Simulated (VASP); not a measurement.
# CoIr (P-6m2) in VASP: further runs

The runs below take CoIr through single point, with PBEsol.

All numbers are computed with VASP 6.6.1; they aren't measurements. Logs are shortened: lines on timing, memory, paths and dates and some standing lists are left out, and cuts for length are marked.

### 1 The cell of the first run

It takes space group P-6m2 (No. 187, hexagonal). Conventional cell: a = 2.648 Å, b = 2.648 Å, c = 4.061 Å, α = 90.00°, β = 90.00°, γ = 120.00°. Within 3.4 Å of Co (site symmetry -6m2) lie 6 Ir at 2.54 Å and 6 Co at 2.65 Å. Within 3.4 Å of Ir (site symmetry -6m2) lie 6 Co at 2.54 Å and 6 Ir at 2.65 Å.

### 2 Single point, PBEsol, collinear spin, antiferromagnetic start

INCAR reads:

```
PREC = Accurate
ENCUT = 520
EDIFF = 1E-6
ISMEAR = -1
SIGMA = 0.1
LREAL = False
LASPH = True
NELM = 150
ALGO = Normal
ISIF = 2
LWAVE = False
LCHARG = True
ISPIN = 2
MAGMOM = 1.6 -1.6 0 0
LORBIT = 11
LMAXMIX = 4
GGA = PS
LELF = True
LVHAR = True
NBANDS = 30
```

KPOINTS reads:

```
regular mesh
0
Gamma
  16 16 5
```

POSCAR reads:

```
CoIr
1.0
    2.6478934400      0.0000000000      0.0000000000
   -1.3239467200      2.2931429900      0.0000000000
    0.0000000000      0.0000000000      8.1229915800
Co Ir
2 2
Direct
    0.0000000000      0.0000000000      0.0000000000
    0.0000000000      0.0000000000      0.5000000000
    0.6666666700      0.3333333300      0.2500000000
    0.6666666700      0.3333333300      0.7500000000
```

Potentials or basis: VASP PAW PBE potentials, release 64 (Co, Ir).

Command:

```
$ cat potpaw_PBE.64/Co/POTCAR potpaw_PBE.64/Ir/POTCAR > POTCAR
$ mpirun -np 1 vasp_std > vasp.out
```

OUTCAR:

```text
PREC = Accurate
   ENCUT = 520
   EDIFF = 1E-6
   ISMEAR = -1
   LREAL = False
   LASPH = True
   NELM = 150
   ISIF = 2
   ISPIN = 2
   LORBIT = 11
   GGA = PS

 ion  position               nearest neighbor table
   1  0.000  0.000  0.000-   3 2.54   4 2.54   3 2.54   4 2.54   3 2.54   4 2.54
   2  0.000  0.000  0.500-   3 2.54   4 2.54   3 2.54   4 2.54   3 2.54   4 2.54
   3  0.667  0.333  0.250-   1 2.54   2 2.54   1 2.54   2 2.54   1 2.54   2 2.54
   4  0.667  0.333  0.750-   1 2.54   2 2.54   1 2.54   2 2.54   1 2.54   2 2.54

  LATTYP: Found a hexagonal cell.
 ALAT       =     2.6478934400
 C/A-ratio  =     3.0677184577

  Lattice vectors:

 A1 = (   2.6478934400,   0.0000000000,   0.0000000000)
 A2 = (  -1.3239467200,   2.2931429900,   0.0000000000)
 A3 = (   0.0000000000,   0.0000000000,   8.1229915800)

Analysis of symmetry for initial positions (statically):
=====================================================================
 Subroutine PRICEL returns following result:

  LATTYP: Found a hexagonal cell.
 ALAT       =     2.6478934400
 C/A-ratio  =     1.5338592289

  Lattice vectors:

 A1 = (   2.6478934400,   0.0000000000,   0.0000000000)
 A2 = (  -1.3239467200,   2.2931429900,   0.0000000000)
 A3 = (   0.0000000000,   0.0000000000,   4.0614957900)

   2 primitive cells build up your supercell.

 Routine SETGRP: Setting up the symmetry group for a
 hexagonal supercell.

 Subroutine GETGRP returns: Found 12 space group operations
 (whereof 12 operations were pure point group operations)
 out of a pool of 24 trial point group operations.

The static configuration has the point symmetry D_3h.

Analysis of symmetry for dynamics (positions and initial velocities):
=====================================================================
 Subroutine PRICEL returns following result:

  LATTYP: Found a hexagonal cell.
 ALAT       =     2.6478934400
 C/A-ratio  =     1.5338592289

  Lattice vectors:

 A1 = (   2.6478934400,   0.0000000000,   0.0000000000)
 A2 = (  -1.3239467200,   2.2931429900,   0.0000000000)
 A3 = (   0.0000000000,   0.0000000000,   4.0614957900)

   2 primitive cells build up your supercell.

 Routine SETGRP: Setting up the symmetry group for a
 hexagonal supercell.

 Subroutine GETGRP returns: Found 12 space group operations
 (whereof 12 operations were pure point group operations)
 out of a pool of 24 trial point group operations.

The dynamic configuration has the point symmetry D_3h.

Analysis of structural, dynamic, and magnetic symmetry:
=====================================================================
 Subroutine PRICEL returns following result:

  LATTYP: Found a hexagonal cell.
 ALAT       =     2.6478934400
 C/A-ratio  =     1.5338592289

  Lattice vectors:

 A1 = (   2.6478934400,   0.0000000000,   0.0000000000)
 A2 = (  -1.3239467200,   2.2931429900,   0.0000000000)
 A3 = (   0.0000000000,   0.0000000000,   4.0614957900)

   2 primitive cells build up your supercell.

 Routine SETGRP: Setting up the symmetry group for a
 hexagonal supercell.

 Subroutine GETGRP returns: Found 12 space group operations
 (whereof 12 operations were pure point group operations)
 out of a pool of 24 trial point group operations.

The overall configuration has the point symmetry D_3h.

 Subroutine INISYM returns: Found 12 space group operations
 (whereof 12 operations are pure point group operations),
 and found     2 'primitive' translations

----------------------------------------------------------------------------------------

                                     Primitive cell

  volume of cell :      24.6614

  direct lattice vectors                    reciprocal lattice vectors
     2.647893440  0.000000000  0.000000000     0.377658702  0.218041353  0.000000000
    -1.323946720  2.293142990  0.000000000     0.000000000  0.436082706  0.000000000
     0.000000000  0.000000000  4.061495790     0.000000000  0.000000000  0.246214708

  length of vectors
     2.647893440  2.647893444  4.061495790     0.436082706  0.436082706  0.246214708

  position of ions in fractional coordinates (direct lattice)
     0.000000000  0.000000000  0.000000000
     0.666666670  0.333333330  0.500000000

  ion indices of the primitive-cell ions
   primitive index   ion index
                 1           1
                 2           3

----------------------------------------------------------------------------------------

 KPOINTS: regular mesh

Automatic generation of k-mesh.
 Grid dimensions read from file:
 generate k-points for:   16   16    5

 Generating k-lattice:

  Cartesian coordinates                     Fractional coordinates (reciprocal lattice)
     0.023603669  0.013627585  0.000000000     0.062500000  0.000000000  0.000000000
     0.000000000  0.027255169  0.000000000     0.000000000  0.062500000  0.000000000
     0.000000000  0.000000000  0.024621471     0.000000000  0.000000000  0.200000000

  Length of vectors
     0.027255169  0.027255169  0.024621471

  Shift w.r.t. Gamma in fractional coordinates (k-lattice)
     0.000000000  0.000000000  0.000000000

 Subroutine IBZKPT returns following result:
 ===========================================

 Found     90 irreducible k-points:

 Following reciprocal coordinates:
            Coordinates               Weight
  0.000000  0.000000  0.000000      1.000000
  0.062500  0.000000  0.000000      6.000000
  0.125000  0.000000  0.000000      6.000000
  0.187500  0.000000  0.000000      6.000000
  0.250000  0.000000  0.000000      6.000000
  0.312500 -0.000000  0.000000      6.000000
[... 16 lines left out ...]
  0.187500  0.187500  0.000000      6.000000
  0.250000  0.187500  0.000000     12.000000
 [... further k-points ...]
   k-points           NKPTS =     90   k-points in BZ     NKDIM =     90   number of bands    NBANDS=     30
   number of dos      NEDOS =    301   number of ions     NIONS =      4
   total plane-waves  NPLWV =  24000
   dimension x,y,z NGX =    20 NGY =   20 NGZ =   60
   dimension x,y,z NGXF=    40 NGYF=   40 NGZF=  120
   ions per type =               2   2
   NGX,Y,Z   is equivalent  to a cutoff of  12.56, 12.56, 12.28 a.u.
   NGXF,Y,Z  is equivalent  to a cutoff of  25.11, 25.11, 24.56 a.u.
 SYSTEM =  unknown system
   PREC   = accura    normal or accurate (medium, high low for compatibility)
   ISTART =      0    job   : 0-new  1-cont  2-samecut
   ICHARG =      2    charge: 1-file 2-atom 10-const
   ISPIN  =      2    spin polarized calculation?
   LNONCOLLINEAR =      F non collinear calculations
   LSORBIT =      F    spin-orbit coupling
   LASPH  =      T    aspherical Exc in radial PAW
   ENCUT  =  520.0 eV  38.22 Ry    6.18 a.u.   4.92  4.92 15.10*2*pi/ulx,y,z
   NELM   =    150;   NELMIN=  2; NELMDL= -5     # of ELM steps
   EDIFF  = 0.1E-05   stopping-criterion for ELM
   LREAL  =      F    real-space projection
[... 7 lines left out ...]
   TEBEG  =    0.0;   TEEND  =   0.0 temperature during run
   PSTRESS=    0.0 pullay stress
   NELECT =      36.0000    total number of electrons
   NUPDOWN=      -1.0000    fix difference up-down
   EMIN   =  10.00;   EMAX   =-10.00  energy-range for DOS
   EFERMI =   0.00;   METHOD = LEGACY
   ISMEAR =    -1;   SIGMA  =   0.10  broadening in eV -4-tet -1-fermi 0-gaus
   EFERMI_NEDOS =   21; number of points for ismear=-14 and -15
   IALGO  =     38    algorithm
   IMIX   =      4    mixing-type and parameters
     AMIX     =   0.40;   BMIX     =  1.00
     AMIX_MAG =   1.60;   BMIX_MAG =  1.00
  volume/ion in A,a.u.               =      12.33        83.21
  Fermi-wavevector in a.u.,A,eV,Ry     =   1.473985  2.785428 29.560457  2.172632
  Thomas-Fermi vector in A             =   2.588812
   LORBIT       =     11    0 simple, 1 ext, 2 COOP (PROOUT), +10 PAW based schemes
   GGA     = PS    functional components
   LHFCALC =     F    Hartree Fock is set to
   AEXX    =    0.0000 exact exchange contribution
   IVDW    =     0    specifies the selected vdW correction
   LEPSILON=     F    determine dielectric tensor
   LRPA    =     F    only Hartree local field effects (RPA)
 spin polarized calculation
  energy-cutoff  :      520.00
  volume of cell :       49.32
 maximum number of plane-waves:      1359
 NGX is ok and might be reduce to    20
   NGX =  9   NGY =  9   NGZ = 31

 number of electron      36.0000010 magnetization      -0.0000000

 number of electron      36.0000010 magnetization       0.0000000

 Free energy of the ion-electron system (eV)
  ---------------------------------------------------
  ext. energy  EPLUGINS =         0.00000000
  ---------------------------------------------------
  free energy    TOTEN  =       -35.11915849 eV

  energy without entropy =      -34.96517753  energy(sigma->0) =      -35.04216801

 E-fermi :  10.4904     XC(G=0): -13.9377

 val. band max:       10.4890391292   @ k =   0.2500   0.0625   0.2000
 cond. band min:      10.5042067266   @ k =   0.0000   0.0000   0.0000
 fundamental gap:      0.0151675975
 Fermi energy:        10.4903526123

 spin component 1

 k-point     1 :       0.0000    0.0000    0.0000
  band No.  band energies     occupation
      1      -0.1038      1.00000
      2       1.2164      1.00000
      3       3.4900      1.00000
      4       3.8971      1.00000
      5       6.5047      1.00000
      6       6.5907      1.00000
[... 781 lines left out ...]
     29      22.0192      0.00000
     30      23.3497      0.00000

 [... further k-points ...]

 spin component 2

 k-point     1 :       0.0000    0.0000    0.0000
  band No.  band energies     occupation
      1      -0.1038      1.00000
      2       1.2164      1.00000
      3       3.4900      1.00000
      4       3.8971      1.00000
      5       6.5047      1.00000
      6       6.5907      1.00000
[... 781 lines left out ...]
     29      22.0192      0.00000
     30      23.3497      0.00000

 [... further k-points ...]
[... 5 lines left out ...]
  --------------------------------------------------------------------------------------
  -------------------------------------------------------------------------------------
  Total        0.6371985      0.6371985      1.2846359      0.0000000      0.0000000      0.0000000
  in kB       20.6984423     20.6984424     41.7294833      0.0000000      0.0000000      0.0000000
  external PRESSURE =      27.7087893 kB  Pullay stress =       0.0000000 kB

 VOLUME and BASIS-vectors are now :
 -----------------------------------------------------------------------------
  energy-cutoff  :      520.00
  volume of cell :       49.32
      direct lattice vectors                 reciprocal lattice vectors
     2.647893440  0.000000000  0.000000000     0.377658702  0.218041353  0.000000000
    -1.323946720  2.293142990  0.000000000     0.000000000  0.436082706  0.000000000
     0.000000000  0.000000000  8.122991580     0.000000000  0.000000000  0.123107354

 POSITION                                       TOTAL-FORCE (eV/Angst)
 -----------------------------------------------------------------------------------
      0.00000      0.00000      0.00000        -0.000000      0.000000     -0.000000
      0.00000      0.00000      4.06150        -0.000000      0.000000     -0.000000
      1.32395      0.76438      2.03075         0.000000     -0.000000      0.000000
      1.32395      0.76438      6.09224         0.000000     -0.000000      0.000000
 -----------------------------------------------------------------------------------
    total drift:                               -0.000001      0.000001      0.000000

  FREE ENERGIE OF THE ION-ELECTRON SYSTEM (eV)
  ---------------------------------------------------
  free  energy   TOTEN  =       -35.1191584902 eV

  energy  without entropy=      -34.9651775311  energy(sigma->0) =      -35.04216801

 total charge

# of ion       s       p       d       tot
------------------------------------------
    1        0.457   0.537   7.281   8.275
    2        0.457   0.537   7.281   8.275
    3        0.735   0.798   7.017   8.550
    4        0.735   0.798   7.017   8.550
--------------------------------------------------
tot          2.385   2.670  28.595  33.650

 magnetization (x)

# of ion       s       p       d       tot
------------------------------------------
    1        0.006  -0.004   1.435   1.436
    2       -0.006   0.004  -1.435  -1.436
    3        0.000   0.000   0.000   0.000
    4        0.000   0.000   0.000   0.000
--------------------------------------------------
tot          0.000   0.000   0.000   0.000
```

Wall time 3.5 min (1 thread of AMD EPYC 9R14 (Zen 4), shared host); peak memory 0.3 GiB.

What came out:

```
Free energy                                           : -35.1192 eV
Pressure                                              : 2.8 GPa
Band gap on the k mesh                                : zero (filled and empty bands overlap)
Net moment                                            : 0.00 μB per cell
Site moments                                          : Co +1.44, -1.44; Ir +0.00 μB
Valence electrons inside the program's atomic spheres : Co 8.28; Ir 8.55
```

Levels at points of the mesh, in eV from the Fermi level:
Spin up:
```
           k point  band 13  band 14  band 15  band 16  band 17  band 18  band 19  band 20  band 21  band 22
(0.00, 0.00, 0.00)    -2.15    -2.15    -1.73    -1.55    -1.55    -0.70    -0.70     0.01     0.16     0.16
(0.50, 0.00, 0.00)    -1.58    -1.08    -0.85    -0.43     0.47     0.78     1.15     1.52     1.54     1.94
```
Spin down:
```
           k point  band 13  band 14  band 15  band 16  band 17  band 18  band 19  band 20  band 21  band 22
(0.00, 0.00, 0.00)    -2.15    -2.15    -1.73    -1.55    -1.55    -0.70    -0.70     0.01     0.16     0.16
(0.50, 0.00, 0.00)    -1.58    -1.08    -0.85    -0.43     0.47     0.78     1.15     1.52     1.54     1.94
```

Caveat: the PAW data sets were made with another functional, which shifts forces and pressure a little; spin-orbit coupling is left out, which moves the levels of the heavy elements.

[end of part 1 of 2]
